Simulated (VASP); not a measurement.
A run of VASP 6.6.1 is set up as follows.

File INCAR:

```
ALGO = Fast
EDIFF = 1E-6
ENCUT = 520
GGA = PS
ISIF = 2
ISMEAR = 0
LASPH = True
LCHARG = False
LREAL = False
LWAVE = False
NBANDS = 15
NELM = 80
PREC = Accurate
SIGMA = 0.05
```

The input KPOINTS:

```
k-points
0
Gamma
  8 8 8
```

POSCAR

```
KMgH3
1.0
    3.9751780491      0.0000000000      0.0000000000
    0.0000000000      3.9751780491      0.0000000000
    0.0000000000      0.0000000000      3.9751780491
K Mg H
1 1 3
Direct
    0.0219712394      0.0000495355      0.0000000000
    0.4671964379      0.5005134554      0.5000000000
   -0.0229107775      0.5048485267      0.5000000000
    0.4808266520     -0.0239989250      0.5000000000
    0.4808266520      0.5048485267      0.0000000000
```

Potentials or basis: VASP PAW PBE potentials, release 64 (K_sv, Mg, H).

Run with:

```sh
$ cat potpaw_PBE.64/K_sv/POTCAR potpaw_PBE.64/Mg/POTCAR potpaw_PBE.64/H/POTCAR > POTCAR
$ mpirun -np 1 vasp_std > vasp.out
```

Task: Estimate the largest force.

Result: 0.529 eV/Å.

Task: Predict the band gap on the k mesh.

Result: 2.36 eV, indirect (least direct gap 4.53 eV).

Stress tensor (GPa, compression positive):
```
0.25 0.05 0.00
0.05 0.71 0.00
0.00 0.00 0.31
```

Caveat: the PAW data sets were made with another functional, which shifts forces and pressure a little. A k mesh can miss the band edges.

Timing: the PBEsol single point behind this (5 atoms in its input) took 2 min (wall time) on one MPI rank of Intel Xeon 6975P-C (Granite Rapids). The host was shared with other jobs.
